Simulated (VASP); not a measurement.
# Te4Pt3: how numerical settings change the zone-centre modes, part 2 of 3

Aim: test the modes of Te4Pt3 against the numerical settings. The starting structure is a measured crystal structure from the Crystallography Open Database.

VASP 6.6.1.

## (2) Reference modes (continued)

Level of this step: LDA; plane waves and PAW (Pt, Te) (VASP).

From OUTCAR (step 2):

```text
ion  position               nearest neighbor table
   1  0.146  0.292  0.439-   6 2.59   6 2.59   6 2.59   2 2.70   2 2.70   2 2.70   7 3.49   7 3.49
                             7 3.49
   2  0.854  0.708  0.561-   7 2.59   7 2.59   7 2.59   1 2.70   1 2.70   1 2.70   6 3.49   6 3.49
                             6 3.49
   3  0.000  0.000  0.000-   4 2.67   5 2.67   5 2.67   4 2.67   4 2.67   5 2.67
   4  0.294  0.588  0.883-   3 2.67   3 2.67   3 2.67   7 3.41   7 3.41   7 3.41   5 3.56   5 3.56
                             5 3.56
   5  0.706  0.412  0.117-   3 2.67   3 2.67   3 2.67   6 3.41   6 3.41   6 3.41   4 3.56   4 3.56
                             4 3.56
   6  0.445  0.890  0.334-   1 2.59   1 2.59   1 2.59   5 3.41   5 3.41   5 3.41   2 3.49   2 3.49
                             2 3.49
   7  0.555  0.110  0.666-   2 2.59   2 2.59   2 2.59   4 3.41   4 3.41   4 3.41   1 3.49   1 3.49
                             1 3.49

  LATTYP: Found a trigonal (rhomboedric) cell.
 ALAT       =    11.8457660965
 COS(alpha) =     0.9437940136

 Subroutine GETGRP returns: Found 12 space group operations
 (whereof 12 operations were pure point group operations)

The static configuration has the point symmetry D_3d.

 Found     65 irreducible k-points:

   k-points           NKPTS =     65   k-points in BZ     NKDIM =     65   number of bands    NBANDS=     34

   dimension x,y,z NGX =    28 NGY =   28 NGZ =   84
   dimension x,y,z NGXF=    56 NGYF=   56 NGZF=  168

   ENCUT  =  450.0 eV  33.07 Ry    5.75 a.u.   6.87  6.87 20.49*2*pi/ulx,y,z

   NELECT =      54.0000    total number of electrons

 k-points in reciprocal lattice and weights: Automatic mesh
   0.00000000  0.00000000  0.00000000       0.002
   0.12500000  0.00000000  0.00000000       0.012
   0.25000000  0.00000000  0.00000000       0.012
   0.37500000  0.00000000  0.00000000       0.012
   0.50000000  0.00000000  0.00000000       0.006
   0.00000000  0.12500000  0.00000000       0.012
   0.12500000  0.12500000  0.00000000       0.023
   0.25000000  0.12500000 -0.00000000       0.023
   0.37500000  0.12500000  0.00000000       0.023
[...]
0.12500000  0.12500000  0.37500000       0.012
   0.00000000  0.00000000  0.50000000       0.002

 average (electrostatic) potential at core
       1 -65.3533       2 -65.3391       3 -65.9320       4 -86.9402       5 -86.9363
       6 -86.9495       7 -86.9450

 E-fermi :   8.7991

 k-point     1 :       0.0000    0.0000    0.0000
  band No.  band energies     occupation
    ...
     20       6.8418      2.00000
     21       6.9821      2.00000
     22       7.1073      2.00000
     23       8.2185      2.00000
     24       8.2185      2.00000
     25       9.4363      0.00000
     26       9.4363      0.00000
     27      10.1450      0.00000
     28      10.8837      0.00000
     29      10.8837      0.00000
    ...

 k-point     2 :       0.1250    0.0000    0.0000
  band No.  band energies     occupation
    ...
     21       7.1071      2.00000
     22       7.2524      2.00000
     23       8.0106      2.00000
     24       8.1492      2.00000
     25       8.4142      2.00000
     26       9.2397      0.00000
     27       9.4918      0.00000
     28      10.0712      0.00000
     29      10.5487      0.00000
     30      10.8635      0.00000
    ...

 k-point     3 :       0.2500    0.0000    0.0000
  band No.  band energies     occupation
    ...
     23       7.2527      2.00000
     24       7.4765      2.00000
     25       7.6150      2.00000
     26       8.7783      1.44419
     27       8.7914      1.17310
     28       9.5199      0.00000
     29      10.1079      0.00000
     30      10.3531      0.00000
     31      11.1451      0.00000
     32      11.7881      0.00000
    ...

  Total        0.1739958      0.1739958      0.1585674     -0.0000000      0.0000000     -0.0000000
  in kB        1.7559402      1.7559402      1.6002389     -0.0000000      0.0000000     -0.0000000
  external PRESSURE =       1.7040397 kB  Pullay stress =       0.0000000 kB

  energy-cutoff  :      450.00
  volume of cell :      158.76
      direct lattice vectors                 reciprocal lattice vectors
     3.971635992  0.000000000  0.000000000     0.251785411 -0.145368375 -0.028681945
    -1.985817996 -3.439537664  0.000000000     0.000000000 -0.290736749 -0.057363891
     0.000000000  2.293025109-11.621712880     0.000000000  0.000000000 -0.086045836

 POSITION                                       TOTAL-FORCE (eV/Angst)
 -----------------------------------------------------------------------------------
      0.00000     -0.00000     -5.09840         0.000000     -0.000000     -0.074839
      1.98582     -1.14651     -6.52331         0.000000     -0.000000     -0.015199
      0.00000      0.00000      0.00000         0.000000     -0.000000     -0.003301
      0.00000      0.00000    -10.25768        -0.000000      0.000000      0.000083
      1.98582     -1.14651     -1.36404         0.000000     -0.000000     -0.008579
      0.00000     -2.29303     -3.90179        -0.000000      0.000000      0.125338
      1.98582      1.14651     -7.73492         0.000000     -0.000000     -0.023505
 -----------------------------------------------------------------------------------
    total drift:                               -0.000000      0.000001      0.000016

  FREE ENERGIE OF THE ION-ELECTRON SYSTEM (eV)
  ---------------------------------------------------
  free  energy   TOTEN  =       -40.5071149141 eV

  energy  without entropy=      -40.5041854987  energy(sigma->0) =      -40.50565021

 Eigenvectors and eigenvalues of the dynamical matrix
 ----------------------------------------------------

   1 f  =    5.436526 THz    34.158700 2PiTHz  181.342984 cm-1    22.483654 meV
             X         Y         Z           dx          dy          dz
      0.000000 -0.000000 -5.098401    -0.281604    0.497308    0.000000
      1.985818 -1.146513 -6.523312     0.281604   -0.497308   -0.000000
      0.000000  0.000000  0.000000     0.000000    0.000000   -0.000000
      0.000000  0.000000-10.257675    -0.014785    0.026110   -0.000000
      1.985818 -1.146513 -1.364037     0.014785   -0.026110    0.000000
      0.000000 -2.293025 -3.886792     0.204642   -0.361393   -0.000000
      1.985818  1.146513 -7.734921    -0.204642    0.361393    0.000000

   2 f  =    5.436526 THz    34.158700 2PiTHz  181.342984 cm-1    22.483654 meV
             X         Y         Z           dx          dy          dz
      0.000000 -0.000000 -5.098401    -0.497308   -0.281604   -0.000000
      1.985818 -1.146513 -6.523312     0.497308    0.281604    0.000000
      0.000000  0.000000  0.000000     0.000000    0.000000   -0.000000
      0.000000  0.000000-10.257675    -0.026110   -0.014785    0.000000
      1.985818 -1.146513 -1.364037     0.026110    0.014785   -0.000000
      0.000000 -2.293025 -3.886792     0.361393    0.204642    0.000000
      1.985818  1.146513 -7.734921    -0.361393   -0.204642   -0.000000

   3 f  =    5.361362 THz    33.686431 2PiTHz  178.835787 cm-1    22.172802 meV
             X         Y         Z           dx          dy          dz
      0.000000 -0.000000 -5.098401     0.020484   -0.036175    0.000000
      1.985818 -1.146513 -6.523312     0.020484   -0.036175    0.000000
      0.000000  0.000000  0.000000     0.366090   -0.646506   -0.000000
      0.000000  0.000000-10.257675    -0.231429    0.408698    0.000000
      1.985818 -1.146513 -1.364037    -0.231429    0.408698    0.000000
      0.000000 -2.293025 -3.886792    -0.020210    0.035691   -0.000000
      1.985818  1.146513 -7.734921    -0.020210    0.035691   -0.000000

   4 f  =    5.361362 THz    33.686431 2PiTHz  178.835787 cm-1    22.172802 meV
             X         Y         Z           dx          dy          dz
      0.000000 -0.000000 -5.098401    -0.036175   -0.020484    0.000000
      1.985818 -1.146513 -6.523312    -0.036175   -0.020484    0.000000
      0.000000  0.000000  0.000000    -0.646506   -0.366090   -0.000000
      0.000000  0.000000-10.257675     0.408698    0.231429    0.000000
      1.985818 -1.146513 -1.364037     0.408698    0.231429    0.000000
      0.000000 -2.293025 -3.886792     0.035691    0.020210   -0.000000
      1.985818  1.146513 -7.734921     0.035691    0.020210   -0.000000

   5 f  =    5.136169 THz    32.271500 2PiTHz  171.324150 cm-1    21.241478 meV
             X         Y         Z           dx          dy          dz
      0.000000 -0.000000 -5.098401     0.000000   -0.000000   -0.013842
      1.985818 -1.146513 -6.523312     0.000000   -0.000000   -0.013842
      0.000000  0.000000  0.000000     0.000000   -0.000000    0.745221
      0.000000  0.000000-10.257675    -0.000000    0.000000   -0.470534
      1.985818 -1.146513 -1.364037    -0.000000    0.000000   -0.470534
      0.000000 -2.293025 -3.886792    -0.000000    0.000000    0.027012
      1.985818  1.146513 -7.734921    -0.000000    0.000000    0.027012

   6 f  =    5.066162 THz    31.831636 2PiTHz  168.988984 cm-1    20.951954 meV
             X         Y         Z           dx          dy          dz
      0.000000 -0.000000 -5.098401     0.000000   -0.000000    0.509356
      1.985818 -1.146513 -6.523312    -0.000000    0.000000   -0.509356
      0.000000  0.000000  0.000000     0.000000    0.000000   -0.000000
      0.000000  0.000000-10.257675     0.000000   -0.000000   -0.047333
      1.985818 -1.146513 -1.364037    -0.000000    0.000000    0.047333
      0.000000 -2.293025 -3.886792    -0.000000    0.000000   -0.488176
      1.985818  1.146513 -7.734921     0.000000   -0.000000    0.488176

   7 f  =    4.738057 THz    29.770093 2PiTHz  158.044583 cm-1    19.595022 meV
             X         Y         Z           dx          dy          dz
      0.000000 -0.000000 -5.098401    -0.000000    0.000000   -0.094871
      1.985818 -1.146513 -6.523312     0.000000   -0.000000    0.094871
      0.000000  0.000000  0.000000    -0.000000   -0.000000    0.000000
      0.000000  0.000000-10.257675     0.000000   -0.000000   -0.700022
      1.985818 -1.146513 -1.364037    -0.000000    0.000000    0.700022
      0.000000 -2.293025 -3.886792     0.000000   -0.000000   -0.031114
      1.985818  1.146513 -7.734921    -0.000000    0.000000    0.031114

   8 f  =    4.650415 THz    29.219419 2PiTHz  155.121146 cm-1    19.232562 meV
             X         Y         Z           dx          dy          dz
      0.000000 -0.000000 -5.098401     0.217054   -0.383312   -0.000000
      1.985818 -1.146513 -6.523312     0.217054   -0.383312   -0.000000
      0.000000  0.000000  0.000000    -0.028486    0.050306   -0.000000
      0.000000  0.000000-10.257675     0.020351   -0.035940    0.000000
      1.985818 -1.146513 -1.364037     0.020351   -0.035940    0.000000
      0.000000 -2.293025 -3.886792    -0.271047    0.478661    0.000000
      1.985818  1.146513 -7.734921    -0.271047    0.478661    0.000000

   9 f  =    4.650415 THz    29.219419 2PiTHz  155.121146 cm-1    19.232562 meV
             X         Y         Z           dx          dy          dz
      0.000000 -0.000000 -5.098401    -0.383312   -0.217054   -0.000000
      1.985818 -1.146513 -6.523312    -0.383312   -0.217054   -0.000000
      0.000000  0.000000  0.000000     0.050306    0.028486   -0.000000
      0.000000  0.000000-10.257675    -0.035940   -0.020351    0.000000
      1.985818 -1.146513 -1.364037    -0.035940   -0.020351    0.000000
      0.000000 -2.293025 -3.886792     0.478661    0.271047    0.000000
      1.985818  1.146513 -7.734921     0.478661    0.271047    0.000000

  10 f  =    4.480919 THz    28.154446 2PiTHz  149.467375 cm-1    18.531584 meV
             X         Y         Z           dx          dy          dz
      0.000000 -0.000000 -5.098401     0.000000   -0.000000    0.429738
      1.985818 -1.146513 -6.523312     0.000000   -0.000000    0.429738
      0.000000  0.000000  0.000000    -0.000000    0.000000    0.052337
      0.000000  0.000000-10.257675     0.000000   -0.000000   -0.003362
      1.985818 -1.146513 -1.364037     0.000000   -0.000000   -0.003362
      0.000000 -2.293025 -3.886792    -0.000000    0.000000   -0.560308
      1.985818  1.146513 -7.734921    -0.000000    0.000000   -0.560308

  11 f  =    3.630470 THz    22.810917 2PiTHz  121.099449 cm-1    15.014411 meV
             X         Y         Z           dx          dy          dz
      0.000000 -0.000000 -5.098401    -0.019229    0.033958    0.000000
      1.985818 -1.146513 -6.523312     0.019229   -0.033958   -0.000000
      0.000000  0.000000  0.000000    -0.000000   -0.000000   -0.000000
      0.000000  0.000000-10.257675     0.347886   -0.614365    0.000000
      1.985818 -1.146513 -1.364037    -0.347886    0.614365   -0.000000
      0.000000 -2.293025 -3.886792    -0.001326    0.002342    0.000000
      1.985818  1.146513 -7.734921     0.001326   -0.002342   -0.000000

  12 f  =    3.630470 THz    22.810917 2PiTHz  121.099449 cm-1    15.014411 meV
             X         Y         Z           dx          dy          dz
      0.000000 -0.000000 -5.098401    -0.033958   -0.019229   -0.000000
      1.985818 -1.146513 -6.523312     0.033958    0.019229    0.000000
      0.000000  0.000000  0.000000     0.000000   -0.000000    0.000000
      0.000000  0.000000-10.257675     0.614365    0.347886   -0.000000
    [... 90 further lines ...]
      1.985818 -1.146513 -1.364037     0.000000    0.000000    0.340909
      0.000000 -2.293025 -3.886792     0.000000    0.000000    0.341528
      1.985818  1.146513 -7.734921     0.000000    0.000000    0.341528

 ELASTIC MODULI CONTR FROM IONIC RELAXATION (kBar)
 Direction    XX          YY          ZZ          XY          YZ          ZX
 --------------------------------------------------------------------------------
 XX        -717.5511   -192.1625   -448.3794      0.0000   -318.8171      0.0000
 YY        -192.1625   -717.5511   -448.3794      0.0000    318.8171     -0.0000
 ZZ        -448.3794   -448.3794   -448.2917      0.0000     -0.0000      0.0000
 XY           0.0000      0.0000      0.0000   -262.6943     -0.0000   -318.8173
 YZ        -318.8171    318.8171     -0.0000     -0.0000   -408.1263      0.0000
 ZX           0.0000     -0.0000      0.0000   -318.8173      0.0000   -408.1269
 --------------------------------------------------------------------------------

 total charge
# of ion       s       p       d       tot
------------------------------------------
    1        0.693   0.604   8.161   9.458
    2        0.693   0.604   8.161   9.458
    3        0.693   0.670   8.118   9.482
    4        1.399   1.882   0.080   3.362
    5        1.399   1.882   0.080   3.362
    6        1.401   1.865   0.099   3.365
    7        1.401   1.865   0.099   3.365
--------------------------------------------------
tot          7.680   9.372  24.799  41.852

[... 3 further parts left out ...]
```

The last energy, forces, stress and levels in OUTCAR belong to the last displaced cell, not to the cell of POSCAR.

Reference: the zone-centre modes are at the top Eg (3) 181.3, Eu (3) 178.8, A2u (3) 171.3, A1g (3) 169.0 cm⁻¹, at the bottom A1g (1) 119.4, Eg (1) 91.6, A2u (1) 50.9, Eu (1) 35.8 cm⁻¹, with 4 more of the listed ones between.

## (3) Modes with a 5×5×5 mesh

Against step 2 the input has a 5×5×5 mesh.

INCAR reads:

```
SYSTEM = Te4Pt3
PREC = Accurate
ENCUT = 450
EDIFF = 1E-08
NELM = 100
ISMEAR = 0
SIGMA = 0.05
LREAL = .FALSE.
ALGO = Normal
GGA = CA
NBANDS = 34
LASPH = .TRUE.
LORBIT = 11
LWAVE = .FALSE.
LCHARG = .FALSE.
KPAR = 8
IBRION = 6
NFREE = 2
POTIM = 0.015
NSW = 1
ISIF = 2
```

POSCAR reads:

```
Te4Pt3
1.0
    3.9716359919      0.0000000000      0.0000000000
   -1.9858179959     -3.4395376636      0.0000000000
    0.0000000000      2.2930251090    -11.6217128799
Pt Te
3 4
Direct
    0.1462320466      0.2924640932      0.4386961397
    0.8537679534      0.7075359068      0.5613038603
    0.0000000000      0.0000000000      0.0000000000
    0.2942100851      0.5884201701      0.8826302552
    0.7057899149      0.4115798299      0.1173697448
    0.4448140846      0.8896281691      0.3344422537
    0.5551859154      0.1103718309      0.6655577463
```

KPOINTS reads:

```
Automatic mesh
0
Gamma
5 5 5
0 0 0
```

The projector-augmented-wave data sets are Pt and Te (LDA family, release 64).

Launch:

```
> mpirun -np 8 vasp_std
```

Log:

```text
[banner, memory and clock lines left out]
running    8 mpi-ranks, on    1 nodes
[...]
[... a notice as in an earlier step ...]

 LDA part: xc-table for (Slater(with rela. corr.)+CA(PZ))
 , standard interpolation
 POSCAR, INCAR and KPOINTS ok, starting setup
[...]
entering main loop
       N       E                     dE             d eps       ncg     rms          rms(c)
DAV:   1     0.273076548996E+03    0.27308E+03   -0.21619E+04  1316   0.123E+03
DAV:   2    -0.255369561541E+02   -0.29861E+03   -0.28958E+03  1558   0.241E+02
DAV:   3    -0.414519472505E+02   -0.15915E+02   -0.15594E+02  1584   0.542E+01
DAV:   4    -0.417402122954E+02   -0.28827E+00   -0.28755E+00  1534   0.806E+00
[...]
DAV:  15    -0.405025188917E+02    0.59499E-07   -0.50809E-07  1512   0.436E-03    0.273E-03
DAV:  16    -0.405025188791E+02    0.12581E-07   -0.62325E-08  1374   0.147E-03    0.179E-03
DAV:  17    -0.405025188747E+02    0.44174E-08   -0.18030E-08   814   0.926E-04
   1 F= -.40502519E+02 E0= -.40500069E+02  d E =-.489968E-02
[... from here on, the cycles between the ionic steps are left out ...]
   2 F= -.40501187E+02 E0= -.40498728E+02  d E =-.491715E-02
   3 F= -.40501187E+02 E0= -.40498728E+02  d E =-.491704E-02
   4 F= -.40501639E+02 E0= -.40499230E+02  d E =-.481772E-02
   5 F= -.40500890E+02 E0= -.40498394E+02  d E =-.499058E-02
   6 F= -.40501126E+02 E0= -.40498673E+02  d E =-.490621E-02
   7 F= -.40501126E+02 E0= -.40498673E+02  d E =-.490624E-02
   8 F= -.40501137E+02 E0= -.40498687E+02  d E =-.490133E-02
   9 F= -.40501137E+02 E0= -.40498687E+02  d E =-.490128E-02
  10 F= -.40501794E+02 E0= -.40499343E+02  d E =-.490235E-02
  11 F= -.40501794E+02 E0= -.40499343E+02  d E =-.490250E-02
  12 F= -.40502417E+02 E0= -.40499933E+02  d E =-.496766E-02
  13 F= -.40500616E+02 E0= -.40498205E+02  d E =-.482303E-02
  14 F= -.40501761E+02 E0= -.40499315E+02  d E =-.489194E-02
  15 F= -.40501761E+02 E0= -.40499315E+02  d E =-.489187E-02
  16 F= -.40501336E+02 E0= -.40498852E+02  d E =-.496677E-02
  17 F= -.40501761E+02 E0= -.40499338E+02  d E =-.484662E-02
 Finite differences progress:
  Degree of freedom:   8/  8
  Displacement:        2/  2
  Total:              16/ 16
```

Run time: 4.9 min. Hardware: 8 MPI ranks of AMD EPYC 7R43, shared host; peak memory 4 GiB; 39 min of CPU time.

Parts of OUTCAR (step 3):

```text
  Total        0.0871479      0.0871479      0.3632650     -0.0000000      0.0000000     -0.0000000
  in kB        0.8794836      0.8794836      3.6660171     -0.0000000      0.0000000     -0.0000000
  external PRESSURE =       1.8083281 kB  Pullay stress =       0.0000000 kB

 POSITION                                       TOTAL-FORCE (eV/Angst)
 -----------------------------------------------------------------------------------
      0.00000     -0.00000     -5.09840         0.000000     -0.000000     -0.055049
      1.98582     -1.14651     -6.52331         0.000000     -0.000000     -0.040541
      0.00000      0.00000      0.00000         0.000000     -0.000000     -0.004879
      0.00000      0.00000    -10.25768        -0.000000      0.000000      0.062210
      1.98582     -1.14651     -1.36404         0.000000     -0.000000     -0.070209
      0.00000     -2.29303     -3.90179        -0.000000      0.000000      0.116352
      1.98582      1.14651     -7.73492         0.000000     -0.000000     -0.007884
 -----------------------------------------------------------------------------------
    total drift:                               -0.000000      0.000001     -0.000003

  FREE ENERGIE OF THE ION-ELECTRON SYSTEM (eV)
  ---------------------------------------------------
  free  energy   TOTEN  =       -40.5017612810 eV

  energy  without entropy=      -40.4969146630  energy(sigma->0) =      -40.49933797

[... 1 part as in an earlier step ...]

[... 2 further parts left out ...]
[key lines of the parts left out:]
E-fermi :   8.8748
```

The last energy, forces and stress in OUTCAR belong to the last displaced cell, not to that of POSCAR.

With a 5×5×5 mesh the modes are at the top Eg (3) 179.4, Eu (3) 175.1 cm⁻¹, at the bottom A2u (1) 50.7, Eu (1) 31.1 cm⁻¹, with 8 more of the listed ones between; the largest shift is -9.4 cm⁻¹, in Eu (2), from the reference.

[end of part 2 of 3]

[Lines on the potential files, build, host, timing and source positions are cut from VASP's logs without a mark.]

[Logs are printed without paths, hosts, clocks, repeated set-up lines and the standing remarks that a program may print on its own settings, such as how far it seeks lower states.]

[Hosts, paths, dates, database ids (printed as entryN), source tags and the programs' standing remarks are cut or masked in the printed files.]
